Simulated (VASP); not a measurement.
# K2H4Pt (I4/mmm) in VASP: single point with PBEsol

Aim: the single point of K2H4Pt with PBEsol.

Everything below comes from runs of VASP 6.6.1. Logs are shortened: lines on timing, memory, paths and dates and some standing lists are left out, and cuts for length are marked.

## (1) The cell of the first run

Symmetry: I4/mmm, No. 139, tetragonal system. Conventional cell: a = 5.749 Å, b = 5.749 Å, c = 7.722 Å, α = 90.00°, β = 90.00°, γ = 90.00°. K (site symmetry -4m2) has 8 H at 2.83 Å and 4 Pt at 3.46 Å within 3.7 Å. Within 2.2 Å of H (site symmetry m2m) lie 1 Pt at 1.65 Å. Within 2.2 Å of Pt (site symmetry 4/mmm) lie 4 H at 1.65 Å.

## (2) Single point, PBEsol

Input file INCAR:

```
SYSTEM = K2H4Pt
PREC = Accurate ; ENCUT = 520
EDIFF = 1E-6 ; ISMEAR = 0
SIGMA = 0.05 ; LREAL = .FALSE.
LASPH = .TRUE. ; NELM = 100
ALGO = Normal ; ISIF = 2
LWAVE = .FALSE. ; LCHARG = .FALSE.
GGA = PS ; NBANDS = 25
```

Input file KPOINTS:

```
Automatic mesh
0
G
  6 6 6
  0 0 0
```

Input file POSCAR:

```
K2H4Pt
1.0
   -2.8745601800      2.8745601800      3.8611888300
    2.8745601800     -2.8745601800      3.8611888300
    2.8745601800      2.8745601800     -3.8611888300
K H Pt
2 4 1
Direct
    0.2500000000      0.7500000000      0.5000000000
    0.7500000000      0.2500000000      0.5000000000
    0.2027880500      0.7972119500      0.0000000000
    0.2027880500      0.2027880500      0.4055761000
    0.7972119500      0.2027880500      0.0000000000
    0.7972119500      0.7972119500      0.5944239000
    0.0000000000      0.0000000000      0.0000000000
```

Potentials or basis: VASP PAW PBE potentials, release 64 (K_sv, H, Pt).

Command:

```
$ cat potpaw_PBE.64/K_sv/POTCAR potpaw_PBE.64/H/POTCAR potpaw_PBE.64/Pt/POTCAR > POTCAR
$ mpirun -np 1 vasp_std > vasp.out
```

OUTCAR:

```text
SYSTEM = K2H4Pt
   PREC = Accurate
   ENCUT = 520
   EDIFF = 1E-6
   ISMEAR = 0
   LREAL = .FALSE.
   LASPH = .TRUE.
   NELM = 100
   ISIF = 2
   GGA = PS

 ion  position               nearest neighbor table
   1  0.250  0.750  0.500-   7 3.46   7 3.46   7 3.46   7 3.46
   2  0.750  0.250  0.500-   7 3.46   7 3.46   7 3.46   7 3.46
   3  0.203  0.797  0.000-   7 1.65
   4  0.203  0.203  0.406-   7 1.65
   5  0.797  0.203  0.000-   7 1.65
   6  0.797  0.797  0.594-   7 1.65
   7  0.000  0.000  0.000-   4 1.65   6 1.65   5 1.65   3 1.65   1 3.46   2 3.46   1 3.46   2 3.46
                             2 3.46   1 3.46   2 3.46   1 3.46

  LATTYP: Found a body centered tetragonal cell.
 ALAT       =     5.7491203600
 C/A-ratio  =     1.3432276899

  Lattice vectors:

 A1 = (  -2.8745601800,   2.8745601800,   3.8611888300)
 A2 = (   2.8745601800,  -2.8745601800,   3.8611888300)
 A3 = (   2.8745601800,   2.8745601800,  -3.8611888300)

Analysis of symmetry for initial positions (statically):
=====================================================================
 Subroutine PRICEL returns:
 Original cell was already a primitive cell.

 Routine SETGRP: Setting up the symmetry group for a
 body centered tetragonal supercell.

 Subroutine GETGRP returns: Found 16 space group operations
 (whereof 16 operations were pure point group operations)
 out of a pool of 16 trial point group operations.

The static configuration has the point symmetry D_4h.

Analysis of symmetry for dynamics (positions and initial velocities):
=====================================================================
 Subroutine PRICEL returns:
 Original cell was already a primitive cell.

 Routine SETGRP: Setting up the symmetry group for a
 body centered tetragonal supercell.

 Subroutine GETGRP returns: Found 16 space group operations
 (whereof 16 operations were pure point group operations)
 out of a pool of 16 trial point group operations.

The dynamic configuration has the point symmetry D_4h.

 Subroutine INISYM returns: Found 16 space group operations
 (whereof 16 operations are pure point group operations),
 and found     1 'primitive' translations

----------------------------------------------------------------------------------------

                                     Primitive cell

  volume of cell :     127.6215

  direct lattice vectors                    reciprocal lattice vectors
    -2.874560180  2.874560180  3.861188830     0.000000000  0.173939653  0.129493796
     2.874560180 -2.874560180  3.861188830     0.173939653  0.000000000  0.129493796
     2.874560180  2.874560180 -3.861188830     0.173939653  0.173939653  0.000000000

  length of vectors
     5.606689900  5.606689900  5.606689900     0.216849363  0.216849363  0.245987816

  position of ions in fractional coordinates (direct lattice)
     0.250000000  0.750000000  0.500000000
     0.750000000  0.250000000  0.500000000
     0.202788050  0.797211950  0.000000000
     0.202788050  0.202788050  0.405576100
     0.797211950  0.202788050  0.000000000
     0.797211950  0.797211950  0.594423900
     0.000000000  0.000000000  0.000000000

  ion indices of the primitive-cell ions
   primitive index   ion index
                 1           1
                 2           2
                 3           3
                 4           4
                 5           5
                 6           6
                 7           7

----------------------------------------------------------------------------------------

 KPOINTS: Automatic mesh

Automatic generation of k-mesh.
 Grid dimensions read from file:
 generate k-points for:    6    6    6

 Generating k-lattice:

  Cartesian coordinates                     Fractional coordinates (reciprocal lattice)
     0.000000000  0.028989942  0.021582299     0.166666667  0.000000000 -0.000000000
     0.028989942  0.000000000  0.021582299     0.000000000  0.166666667 -0.000000000
     0.028989942  0.028989942  0.000000000     0.000000000  0.000000000  0.166666667

  Length of vectors
     0.036141560  0.036141560  0.040997969

  Shift w.r.t. Gamma in fractional coordinates (k-lattice)
     0.000000000  0.000000000  0.000000000

 Subroutine IBZKPT returns following result:
 ===========================================

 Found     30 irreducible k-points:

 Following reciprocal coordinates:
            Coordinates               Weight
  0.000000  0.000000  0.000000      1.000000
  0.166667  0.000000 -0.000000      8.000000
  0.333333  0.000000  0.000000      8.000000
  0.500000  0.000000  0.000000      4.000000
  0.166667  0.166667 -0.000000      8.000000
  0.333333  0.166667  0.000000     16.000000
[... 16 lines left out ...]
 -0.333333 -0.333333  0.166667      8.000000
 -0.166667 -0.333333  0.166667      8.000000
 [... further k-points ...]
   k-points           NKPTS =     30   k-points in BZ     NKDIM =     30   number of bands    NBANDS=     25
   number of dos      NEDOS =    301   number of ions     NIONS =      7
   total plane-waves  NPLWV =  74088
   dimension x,y,z NGX =    42 NGY =   42 NGZ =   42
   dimension x,y,z NGXF=    84 NGYF=   84 NGZF=   84
   ions per type =               2   4   1
   NGX,Y,Z   is equivalent  to a cutoff of  12.45, 12.45, 12.45 a.u.
   NGXF,Y,Z  is equivalent  to a cutoff of  24.91, 24.91, 24.91 a.u.
 SYSTEM =  K2H4Pt
   PREC   = accura    normal or accurate (medium, high low for compatibility)
   ISTART =      0    job   : 0-new  1-cont  2-samecut
   ICHARG =      2    charge: 1-file 2-atom 10-const
   ISPIN  =      1    spin polarized calculation?
   LNONCOLLINEAR =      F non collinear calculations
   LSORBIT =      F    spin-orbit coupling
   LASPH  =      T    aspherical Exc in radial PAW
   ENCUT  =  520.0 eV  38.22 Ry    6.18 a.u.  10.42 10.42 10.42*2*pi/ulx,y,z
   NELM   =    100;   NELMIN=  2; NELMDL= -5     # of ELM steps
   EDIFF  = 0.1E-05   stopping-criterion for ELM
   LREAL  =      F    real-space projection
   EDIFFG = 0.1E-04   stopping-criterion for IOM
   NSW    =      0    number of steps for IOM
   IBRION =     -1    ionic relax: 0-MD 1-quasi-New 2-CG
   NFREE  =      0    steps in history (QN), initial steepest desc. (CG)
   ISIF   =      2    stress and relaxation
   ISYM   =      2    0-nonsym 1-usesym 2-fastsym
   POTIM  = 0.5000    time-step for ionic-motion
   TEBEG  =    0.0;   TEEND  =   0.0 temperature during run
   PSTRESS=    0.0 pullay stress
   NELECT =      32.0000    total number of electrons
   NUPDOWN=      -1.0000    fix difference up-down
   EMIN   =  10.00;   EMAX   =-10.00  energy-range for DOS
   EFERMI =   0.00;   METHOD = LEGACY
   ISMEAR =     0;   SIGMA  =   0.05  broadening in eV -4-tet -1-fermi 0-gaus
   EFERMI_NEDOS =   21; number of points for ismear=-14 and -15
   IALGO  =     38    algorithm
   IMIX   =      4    mixing-type and parameters
     AMIX     =   0.40;   BMIX     =  1.00
     AMIX_MAG =   1.60;   BMIX_MAG =  1.00
  volume/ion in A,a.u.               =      18.23       123.03
  Fermi-wavevector in a.u.,A,eV,Ry     =   1.032326  1.950813 14.499688  1.065697
  Thomas-Fermi vector in A             =   2.166518
   LORBIT       =      0    0 simple, 1 ext, 2 COOP (PROOUT), +10 PAW based schemes
   GGA     = PS    functional components
   LHFCALC =     F    Hartree Fock is set to
   AEXX    =    0.0000 exact exchange contribution
   IVDW    =     0    specifies the selected vdW correction
   LEPSILON=     F    determine dielectric tensor
   LRPA    =     F    only Hartree local field effects (RPA)
 non-spin polarized calculation
 Gauss-broadening in eV      SIGMA  =   0.05
  energy-cutoff  :      520.00
  volume of cell :      127.62
 maximum number of plane-waves:      3463
 NGX is ok and might be reduce to    42
   NGX = 21   NGY = 21   NGZ = 21

 number of electron      32.0000002 magnetization

 Free energy of the ion-electron system (eV)
  ---------------------------------------------------
  ext. energy  EPLUGINS =         0.00000000
  ---------------------------------------------------
  free energy    TOTEN  =       -25.19173289 eV

  energy without entropy =      -25.19173289  energy(sigma->0) =      -25.19173289

 E-fermi :  -0.9447     XC(G=0):  -7.7400

 val. band max:       -1.1753322749   @ k =   0.5000   0.5000   0.1667
 cond. band min:       1.3968506317   @ k =   0.5000   0.5000   0.5000
 fundamental gap:      2.5721829066
 Fermi energy:        -0.9447235236

 k-point     1 :       0.0000    0.0000    0.0000
  band No.  band energies     occupation
      1     -29.4837      2.00000
      2     -29.4464      2.00000
      3     -13.1404      2.00000
      4     -13.1152      2.00000
      5     -13.1152      2.00000
      6     -13.0035      2.00000
[... 17 lines left out ...]
     24       7.7538      0.00000
     25       7.7538      0.00000

 k-point     2 :       0.1667    0.0000   -0.0000
  band No.  band energies     occupation
      1     -29.4811      2.00000
      2     -29.4488      2.00000
      3     -13.1295      2.00000
      4     -13.1096      2.00000
      5     -13.1093      2.00000
      6     -13.0170      2.00000
[... 17 lines left out ...]
     24       7.4553      0.00000
     25       7.5767      0.00000

 k-point     3 :       0.3333    0.0000    0.0000
  band No.  band energies     occupation
      1     -29.4740      2.00000
      2     -29.4554      2.00000
      3     -13.1057      2.00000
      4     -13.0922      2.00000
      5     -13.0888      2.00000
      6     -13.0479      2.00000
[... 552 lines left out ...]
 k-point    23 :      -0.3333   -0.3333    0.1667
  band No.  band energies     occupation
      1     -29.4672      2.00000
      2     -29.4617      2.00000
      3     -13.1658      2.00000
      4     -13.1476      2.00000
      5     -13.1107      2.00000
      6     -13.0260      2.00000
[... 17 lines left out ...]
     24       7.4500      0.00000
     25       7.5485      0.00000

 k-point    24 :      -0.1667   -0.3333    0.1667
  band No.  band energies     occupation
      1     -29.4730      2.00000
      2     -29.4563      2.00000
      3     -13.1325      2.00000
      4     -13.1299      2.00000
      5     -13.0836      2.00000
      6     -13.0245      2.00000
[... 17 lines left out ...]
     24       7.6494      0.00000
     25       7.7975      0.00000

 [... further k-points ...]

------------------------ aborting loop because EDIFF is reached ----------------------------------------

  FORCE on cell =-STRESS in cart. coord.  units (eV):
  Direction    XX          YY          ZZ          XY          YZ          ZX
  --------------------------------------------------------------------------------------
  -------------------------------------------------------------------------------------
  Total       -0.1128643     -0.1128643     -0.2945539      0.0000000     -0.0000000      0.0000000
  in kB       -1.4169134     -1.4169134     -3.6978688      0.0000000     -0.0000000      0.0000000
  external PRESSURE =      -2.1772319 kB  Pullay stress =       0.0000000 kB

 VOLUME and BASIS-vectors are now :
 -----------------------------------------------------------------------------
  energy-cutoff  :      520.00
  volume of cell :      127.62
      direct lattice vectors                 reciprocal lattice vectors
    -2.874560180  2.874560180  3.861188830     0.000000000  0.173939653  0.129493796
     2.874560180 -2.874560180  3.861188830     0.173939653  0.000000000  0.129493796
     2.874560180  2.874560180 -3.861188830     0.173939653  0.173939653  0.000000000

 POSITION                                       TOTAL-FORCE (eV/Angst)
 -----------------------------------------------------------------------------------
      2.87456     -0.00000      1.93059        -0.000000      0.000000     -0.000000
     -0.00000      2.87456      1.93059         0.000000      0.000000     -0.000000
      1.70871     -1.70871      3.86119        -0.042882      0.042882     -0.000000
      1.16585      1.16585      0.00000         0.042882      0.042882     -0.000000
     -1.70871      1.70871      3.86119         0.042882     -0.042882      0.000000
      1.70871      1.70871      3.86119        -0.042882     -0.042882      0.000000
      0.00000      0.00000      0.00000         0.000000      0.000000     -0.000000
 -----------------------------------------------------------------------------------
    total drift:                               -0.000000     -0.000000      0.000000

  FREE ENERGIE OF THE ION-ELECTRON SYSTEM (eV)
  ---------------------------------------------------
  free  energy   TOTEN  =       -25.1917328949 eV

  energy  without entropy=      -25.1917328949  energy(sigma->0) =      -25.19173289
```

Wall time 2.7 min (1 thread of Intel Xeon 8259CL, shared host); peak memory 0.31 GiB.

What came out:

| Property | Result |
| --- | --- |
| Free energy | -25.1917 eV |
| Pressure | -0.2 GPa |
| Largest force | 0.061 eV/Å |
| Band gap on the k mesh | 2.57 eV (least direct gap 2.61 eV) |

Forces on the atoms (eV/Å):
```
K    0.000  0.000  0.000
K    0.000  0.000  0.000
H   -0.043  0.043  0.000
H    0.043  0.043  0.000
H    0.043 -0.043  0.000
H   -0.043 -0.043  0.000
Pt   0.000  0.000  0.000
```

Levels at points of the mesh, in eV from the valence-band top:
| k point | band 12 | band 13 | band 14 | band 15 | band 16 | band 17 | band 18 | band 19 | band 20 | band 21 |
| --- | --- | --- | --- | --- | --- | --- | --- | --- | --- | --- |
| (0.00, 0.00, 0.00) | -0.80 | -0.78 | -0.35 | -0.35 | -0.33 | 4.64 | 5.16 | 5.40 | 6.72 | 8.67 |
| (0.50, 0.00, 0.00) | -0.81 | -0.55 | -0.41 | -0.34 | -0.07 | 4.00 | 5.04 | 6.24 | 6.56 | 6.86 |
| (0.50, 0.50, 0.00) | -0.77 | -0.59 | -0.49 | -0.32 | -0.02 | 3.60 | 4.66 | 6.38 | 6.79 | 7.77 |
| (0.50, 0.50, 0.50) | -0.66 | -0.66 | -0.32 | -0.32 | -0.04 | 2.57 | 4.12 | 5.98 | 6.78 | 6.88 |

Caveat: the PAW data sets were made with another functional, which shifts forces and pressure a little; spin-orbit coupling is left out, which moves the levels of the heavy elements. A k mesh can miss the band edges.
